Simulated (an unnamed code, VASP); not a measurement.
# Al2O3 (Corundum): VASP beside the unnamed code, part 2 of 2

Wanted: the spread between two codes on one cell, functional and k mesh. The cell is taken from a series of runs on this material, whose earlier steps may have relaxed, scaled, displaced or heated it; both programs get it as it stands.

VASP 6.6.1 and the unnamed code.

So far: Starting point; the unnamed code: single point, r2SCAN; VASP: single point, r2SCAN; Differences.

## (5) VASP: single point, r2SCAN with rVV10

Level of this step: r2SCAN with rVV10; plane waves and PAW (Al, O) (VASP).

A single point takes one fixed geometry, so differences don't come from the geometry; what else differs is listed under the comparison.

The input, INCAR:

```
SYSTEM = Al2O3
PREC = Accurate
ENCUT = 580
EDIFF = 1E-06
NELM = 120
ISMEAR = 0
SIGMA = 0.01
LREAL = .FALSE.
ALGO = Normal
METAGGA = R2SCAN
LUSE_VDW = .TRUE.
IVDW_NL = 2
BPARAM = 11.95
CPARAM = 0.0093
LASPH = .TRUE.
NBANDS = 34
LORBIT = 11
LWAVE = .FALSE.
LCHARG = .FALSE.
ISIF = 2
GGA_COMPAT = .FALSE.
EFERMI = MIDGAP
LMIXTAU = .TRUE.
KPAR = 2
```

The input, POSCAR:

```
Al2O3
1.0
    2.4115726709      1.3923221307      4.3888714495
   -2.4115726709      1.3923221307      4.3888714495
    0.0000000000     -2.7846442615      4.3888714495
Al O
4 6
Direct
    0.3520398352      0.3520398352      0.3520398352
    0.1479601648      0.1479601648      0.1479601648
    0.6479601648      0.6479601648      0.6479601648
    0.8520398352      0.8520398352      0.8520398352
    0.5559083774      0.9440916226      0.2500000000
    0.2500000000      0.5559083774      0.9440916226
    0.9440916226      0.2500000000      0.5559083774
    0.4440916226      0.0559083774      0.7500000000
    0.7500000000      0.4440916226      0.0559083774
    0.0559083774      0.7500000000      0.4440916226
```

The input, KPOINTS:

```
Automatic mesh
0
Gamma
6 6 6
0 0 0
```

Potentials, in the order of the species: Al and O (PBE family, release 64).

On the command line:

```bash
> mpirun -np 2 vasp_std
```

Numbers of over 12 decimals in the logs are rounded to 6 here.

What it wrote:

```text
[banner, memory and clock lines left out]
running    2 mpi-ranks, on    1 nodes
[...]
|                                                                             |
|               ----> ADVICE to this user running VASP <----                  |
|                                                                             |
|     You have switched on vdW-DFT.                                           |
|     This routine was written and supplied by Jiri Klimes. We recommend      |
|     that you carefully read and cite the following publications:            |
|       J. Klimes, D.R. Bowler, A. Michelides                                 |
|          J. Phys.: Cond Matt. 22 022201 (2010)                              |
|       J. Klimes, D.R. Bowler, A. Michelides                                 |
|          Phys. Rev. B. 83, 195131 (2011)                                    |
|     and references therein.                                                 |
|                                                                             |

[...]
Total rVV10 correction in eV:      1.2276839    56.7348993
Total rVV10 correction in eV:      1.2276839    56.7348993
DAV:  22    -0.949450249728E+02   -0.10843E-04   -0.43759E-05  2570   0.358E-02    0.104E-01
Total rVV10 correction in eV:      1.2277008    56.7348993
Total rVV10 correction in eV:      1.2277008    56.7348993
DAV:  23    -0.949450382420E+02   -0.13269E-04   -0.36161E-05  2686   0.336E-02    0.447E-02
Total rVV10 correction in eV:      1.2276878    56.7348993
Total rVV10 correction in eV:      1.2276878    56.7348993
DAV:  24    -0.949450441002E+02   -0.58582E-05   -0.37180E-06  2380   0.121E-02    0.310E-02
Total rVV10 correction in eV:      1.2276391    56.7348993
Total rVV10 correction in eV:      1.2276391    56.7348993
DAV:  25    -0.949450451930E+02   -0.10928E-05   -0.14815E-05  2700   0.225E-02    0.139E-02
Total rVV10 correction in eV:      1.2276023    56.7348993
Total rVV10 correction in eV:      1.2276023    56.7348993
DAV:  26    -0.949450452553E+02   -0.62327E-07   -0.34773E-06  2264   0.122E-02
Total rVV10 correction in eV:      1.2276014    56.7348993
Total rVV10 correction in eV:      1.2276014    56.7348993
Total rVV10 correction in eV:      1.2275867    56.7348993
Total rVV10 correction in eV:      1.2275867    56.7348993
   1 F= -.94945045E+02 E0= -.94945045E+02  d E =0.000000E+00
```

Hardware: 2 MPI ranks of AMD EPYC 9R45 (Zen 5), shared host.

Parts of OUTCAR (step 5):

```text
  Total       -6.2945575     -6.2945575     -6.0396167      0.0000000      0.0000000      0.0000000
  in kB     -114.0595351   -114.0595351   -109.4399202      0.0000000      0.0000000      0.0000000
  external PRESSURE =    -112.5196635 kB  Pullay stress =       0.0000000 kB

 POSITION                                       TOTAL-FORCE (eV/Angst)
 -----------------------------------------------------------------------------------
      0.00000     -0.00000      4.63517        -0.000000      0.000000     -0.006229
      0.00000     -0.00000      1.94813        -0.000000     -0.000000      0.006229
      0.00000     -0.00000      8.53144        -0.000000     -0.000000      0.006229
      0.00000     -0.00000     11.21848        -0.000000      0.000000     -0.006229
     -0.93613      1.39232      7.68053        -0.011723      0.000000     -0.000000
     -0.73772     -1.50688      7.68053         0.005862     -0.010153     -0.000000
      1.67385      0.11455      7.68053         0.005862      0.010153     -0.000000
      0.93613     -1.39232      5.48609         0.011723      0.000000     -0.000000
      0.73772      1.50688      5.48609        -0.005862      0.010153     -0.000000
     -1.67385     -0.11455      5.48609        -0.005862     -0.010153     -0.000000
 -----------------------------------------------------------------------------------
    total drift:                                0.000000     -0.000000      0.000000

  FREE ENERGIE OF THE ION-ELECTRON SYSTEM (eV)
  ---------------------------------------------------
  free  energy   TOTEN  =       -94.9450452553 eV

  energy  without entropy=      -94.9450452553  energy(sigma->0) =      -94.94504526

[... 2 parts as in an earlier step ...]

[... 1 further part left out ...]
[key lines of the parts left out:]
E-fermi :   8.5842
```

The run ends at a pressure of -11.25 GPa, with forces up to 0.012 eV/Å.

## (6) the unnamed code: single point, r2SCAN with rVV10

The same cell, functional and mesh now go to the unnamed code.

The cell is taken from a series of runs on this material, whose earlier steps may have relaxed, scaled, displaced or heated it; both programs get it as it stands.

The input, input.yaml:

```yaml
crystal:
  lattice:
    - [2.4115726709, 1.3923221307, 4.3888714495]
    - [-2.4115726709, 1.3923221307, 4.3888714495]
    - [0.0, -2.7846442615, 4.3888714495]
  atoms:
    - { symbol: Al, position: [0.3520398352, 0.3520398352, 0.3520398352] }
    - { symbol: Al, position: [0.1479601648, 0.1479601648, 0.1479601648] }
    - { symbol: Al, position: [0.6479601648, 0.6479601648, 0.6479601648] }
    - { symbol: Al, position: [0.8520398352, 0.8520398352, 0.8520398352] }
    - { symbol: O, position: [0.5559083774, 0.9440916226, 0.25] }
    - { symbol: O, position: [0.25, 0.5559083774, 0.9440916226] }
    - { symbol: O, position: [0.9440916226, 0.25, 0.5559083774] }
    - { symbol: O, position: [0.4440916226, 0.0559083774, 0.75] }
    - { symbol: O, position: [0.75, 0.4440916226, 0.0559083774] }
    - { symbol: O, position: [0.0559083774, 0.75, 0.4440916226] }
kpoints:
  mp_grid: { grid: [6, 6, 6] }
hamiltonian:
  xc: r2scan
  dispersion: rvv10
scf:
  occupations: { method: fixed }
  n_extra_bands: 7
  lower_state_search: "off"
  convergence: { dr2_threshold: 1.0e-09 }
output:
  eigenvalues: true
basis:
  ecutwfc: 650
```

On the command line:

```bash
> dft run input.yaml --threads 20 --pin off --max-ram 73728MiB --backend cpu --events-out ev --progress --plain --runs-dir out
```

What it wrote:

```text
[...]
Crystal: 10 atoms, lattice volume = 88.419 Å³
Basis set: ecut = 650 eV, 3295 PW (Γ), exchange–correlation on 200×200×200 points (64 copies of the dense FFT grid, shifted against one another)
Bands: 31, of which v1, the nominal top of the filled ones, is band 24 counted from 1 (23 counted from 0)
Symmetry: 12 space group operations
[...]
k-points: 32 of 216
[...]
--- Band table (eV; the first three rows and the last of 32) ---
  k-point 0: bands = [... 20 lower, 6.3555, 6.7959, 6.7959, 6.8309, 13.4136, 16.5930, 18.2455, 19.0556, ... 3 higher]
  k-point 1: bands = [... 20 lower, 6.1705, 6.5004, 6.7588, 6.7842, 14.0498, 17.0957, 17.7992, 18.6135, ... 3 higher]
  k-point 2: bands = [... 20 lower, 6.0096, 6.3036, 6.6177, 6.6562, 15.3983, 17.2688, 17.5918, 17.9011, ... 3 higher]
  k-point 31: bands = [... 20 lower, 6.4710, 6.4710, 6.4710, 6.4710, 15.9690, 15.9690, 18.6269, 18.6269, ... 3 higher]
[key lines of the parts left out:]
SCF converged after 8 iterations
Free energy (F): -5587.358334 eV
Fermi energy:    6.830877 eV
```

Wall time 8.5 s (20 threads of Arm Neoverse V2, shared host); peak memory 1.5 GiB.

## (7) Comparison

Both answers:

```tsv
quantity	unnamed code	VASP	difference
gap on the k mesh (eV)	6.583	6.597	-0.014
```

A gap on the mesh is an upper bound, since the band edges may lie between its points.

## (8) VASP: single point, r2SCAN with D4

With cell and atoms fixed, the geometry can't cause a difference; cores, projectors, grids and the points listed under the comparison can.

Edit INCAR of step 5 so:

```diff
@@ -10,6 +10,7 @@
 METAGGA = R2SCAN
-LUSE_VDW = .TRUE.
-IVDW_NL = 2
-BPARAM = 11.95
-CPARAM = 0.0093
+IVDW = 13
+VDW_S6 = 1
+VDW_S8 = 0.6018749
+VDW_A1 = 0.51559235
+VDW_A2 = 5.77342911
 LASPH = .TRUE.
```

POSCAR is that of step 5.

KPOINTS is that of step 5.

On the command line:

```bash
> mpirun -np 2 vasp_std
```

What it wrote:

```text
[banner, memory and clock lines left out]
running    2 mpi-ranks, on    1 nodes
[...]
[... a notice as in an earlier step ...]

 LDA part: xc-table for (None), standard interpolation
 POSCAR, INCAR and KPOINTS ok, starting setup
[...]
entering main loop
       N       E                     dE             d eps       ncg     rms          rms(c)
[... 31 cycles as in an earlier step ...]
   1 F= -.97167835E+02 E0= -.97167835E+02  d E =0.000000E+00
```

From OUTCAR (step 8):

```text
  Edisp (eV):   -0.99359

  Total      -6.66365    -6.66365    -6.35718     0.00000     0.00000     0.00000
  in kB    -120.74770  -120.74770  -115.19432     0.00000     0.00000     0.00000
  external pressure =     -118.90 kB  Pullay stress =        0.00 kB

 POSITION                                       TOTAL-FORCE (eV/Angst)
 -----------------------------------------------------------------------------------
      0.00000     -0.00000      4.63517        -0.000000      0.000000     -0.016143
      0.00000     -0.00000      1.94813        -0.000000     -0.000000      0.016143
      0.00000     -0.00000      8.53144        -0.000000     -0.000000      0.016143
      0.00000     -0.00000     11.21848        -0.000000      0.000000     -0.016143
     -0.93613      1.39232      7.68053        -0.013386      0.000000      0.000000
     -0.73772     -1.50688      7.68053         0.006693     -0.011593      0.000000
      1.67385      0.11455      7.68053         0.006693      0.011593      0.000000
      0.93613     -1.39232      5.48609         0.013386      0.000000      0.000000
      0.73772      1.50688      5.48609        -0.006693      0.011593      0.000000
     -1.67385     -0.11455      5.48609        -0.006693     -0.011593      0.000000
 -----------------------------------------------------------------------------------
    total drift:                                0.000000     -0.000000      0.000000

  FREE ENERGIE OF THE ION-ELECTRON SYSTEM (eV)
  ---------------------------------------------------
  free  energy   TOTEN  =       -97.1678348001 eV

  energy  without entropy=      -97.1678348001  energy(sigma->0) =      -97.16783480

[... 2 parts as in an earlier step ...]

[... 1 further part left out ...]
[key lines of the parts left out:]
E-fermi :   8.6156
```

The run ends at a pressure of -11.89 GPa, with forces up to 0.016 eV/Å.

## (9) the unnamed code: single point, r2SCAN with D4

The same cell, functional and mesh now go to the unnamed code.

The cell is taken from a series of runs on this material, whose earlier steps may have relaxed, scaled, displaced or heated it; both programs get it as it stands.

Edit input.yaml of step 6 so:

```diff
@@ -20,3 +20,3 @@
   xc: r2scan
-  dispersion: rvv10
+  dispersion: d4
 scf:
```

On the command line:

```bash
> dft run input.yaml --threads 20 --pin off --max-ram 73728MiB --backend cpu --events-out ev --progress --plain --runs-dir out
```

What it wrote:

```text
[...]
Crystal: 10 atoms, lattice volume = 88.419 Å³
Basis set: ecut = 650 eV, 3295 PW (Γ), exchange–correlation on 180×180×180 points (64 copies of the dense FFT grid, shifted against one another)
Bands: 31, of which v1, the nominal top of the filled ones, is band 24 counted from 1 (23 counted from 0)
Symmetry: 12 space group operations
[...]
k-points: 32 of 216
[...]
--- Band table (eV; the first three rows and the last of 32) ---
  k-point 0: bands = [... 20 lower, 6.3652, 6.8040, 6.8040, 6.8389, 13.4658, 16.6468, 18.2704, 19.0976, ... 3 higher]
  k-point 1: bands = [... 20 lower, 6.1813, 6.5101, 6.7670, 6.7923, 14.0992, 17.1475, 17.8304, 18.6777, ... 3 higher]
  k-point 2: bands = [... 20 lower, 6.0201, 6.3136, 6.6266, 6.6647, 15.4450, 17.3102, 17.6456, 17.9445, ... 3 higher]
  k-point 31: bands = [... 20 lower, 6.4797, 6.4797, 6.4797, 6.4797, 16.0202, 16.0202, 18.6835, 18.6835, ... 3 higher]
[key lines of the parts left out:]
SCF converged after 8 iterations
Free energy (F): -5591.535861 eV
Fermi energy:    6.838852 eV
```

It took 2.8 s on 20 threads of Arm Neoverse V2, shared host; peak memory 1.4 GiB.

## (10) Comparison

Both answers:

```tsv
quantity	unnamed code	VASP	difference
gap on the k mesh (eV)	6.627	6.643	-0.016
```

A gap on the mesh is an upper bound, since the band edges may lie between its points.

## (11) Results

```
difference in gap on the k mesh (single point, r2SCAN)            : -0.016 eV
difference in gap on the k mesh (single point, r2SCAN with rVV10) : -0.014 eV
difference in gap on the k mesh (single point, r2SCAN with D4)    : -0.016 eV
```

**Reading.** The difference in gap on the k mesh is -0.016 eV (single point, r2SCAN), within the 0.08 eV picked in this series as the mark of a large difference. 3 further pairs of this series are not shown here. How closely two codes agree says nothing of how well the functional describes the real material.

[Lines on the potential files, build, host, timing and source positions are cut from VASP's logs without a mark.]

[Logs are printed without paths, hosts, clocks, repeated set-up lines and the standing remarks that a program may print on its own settings, such as how far it seeks lower states.]

[Hosts, paths, dates, database ids (printed as entryN), source tags and the programs' standing remarks are cut or masked in the printed files.]

[VASP runs that did not converge can be left out without a line of their own.]
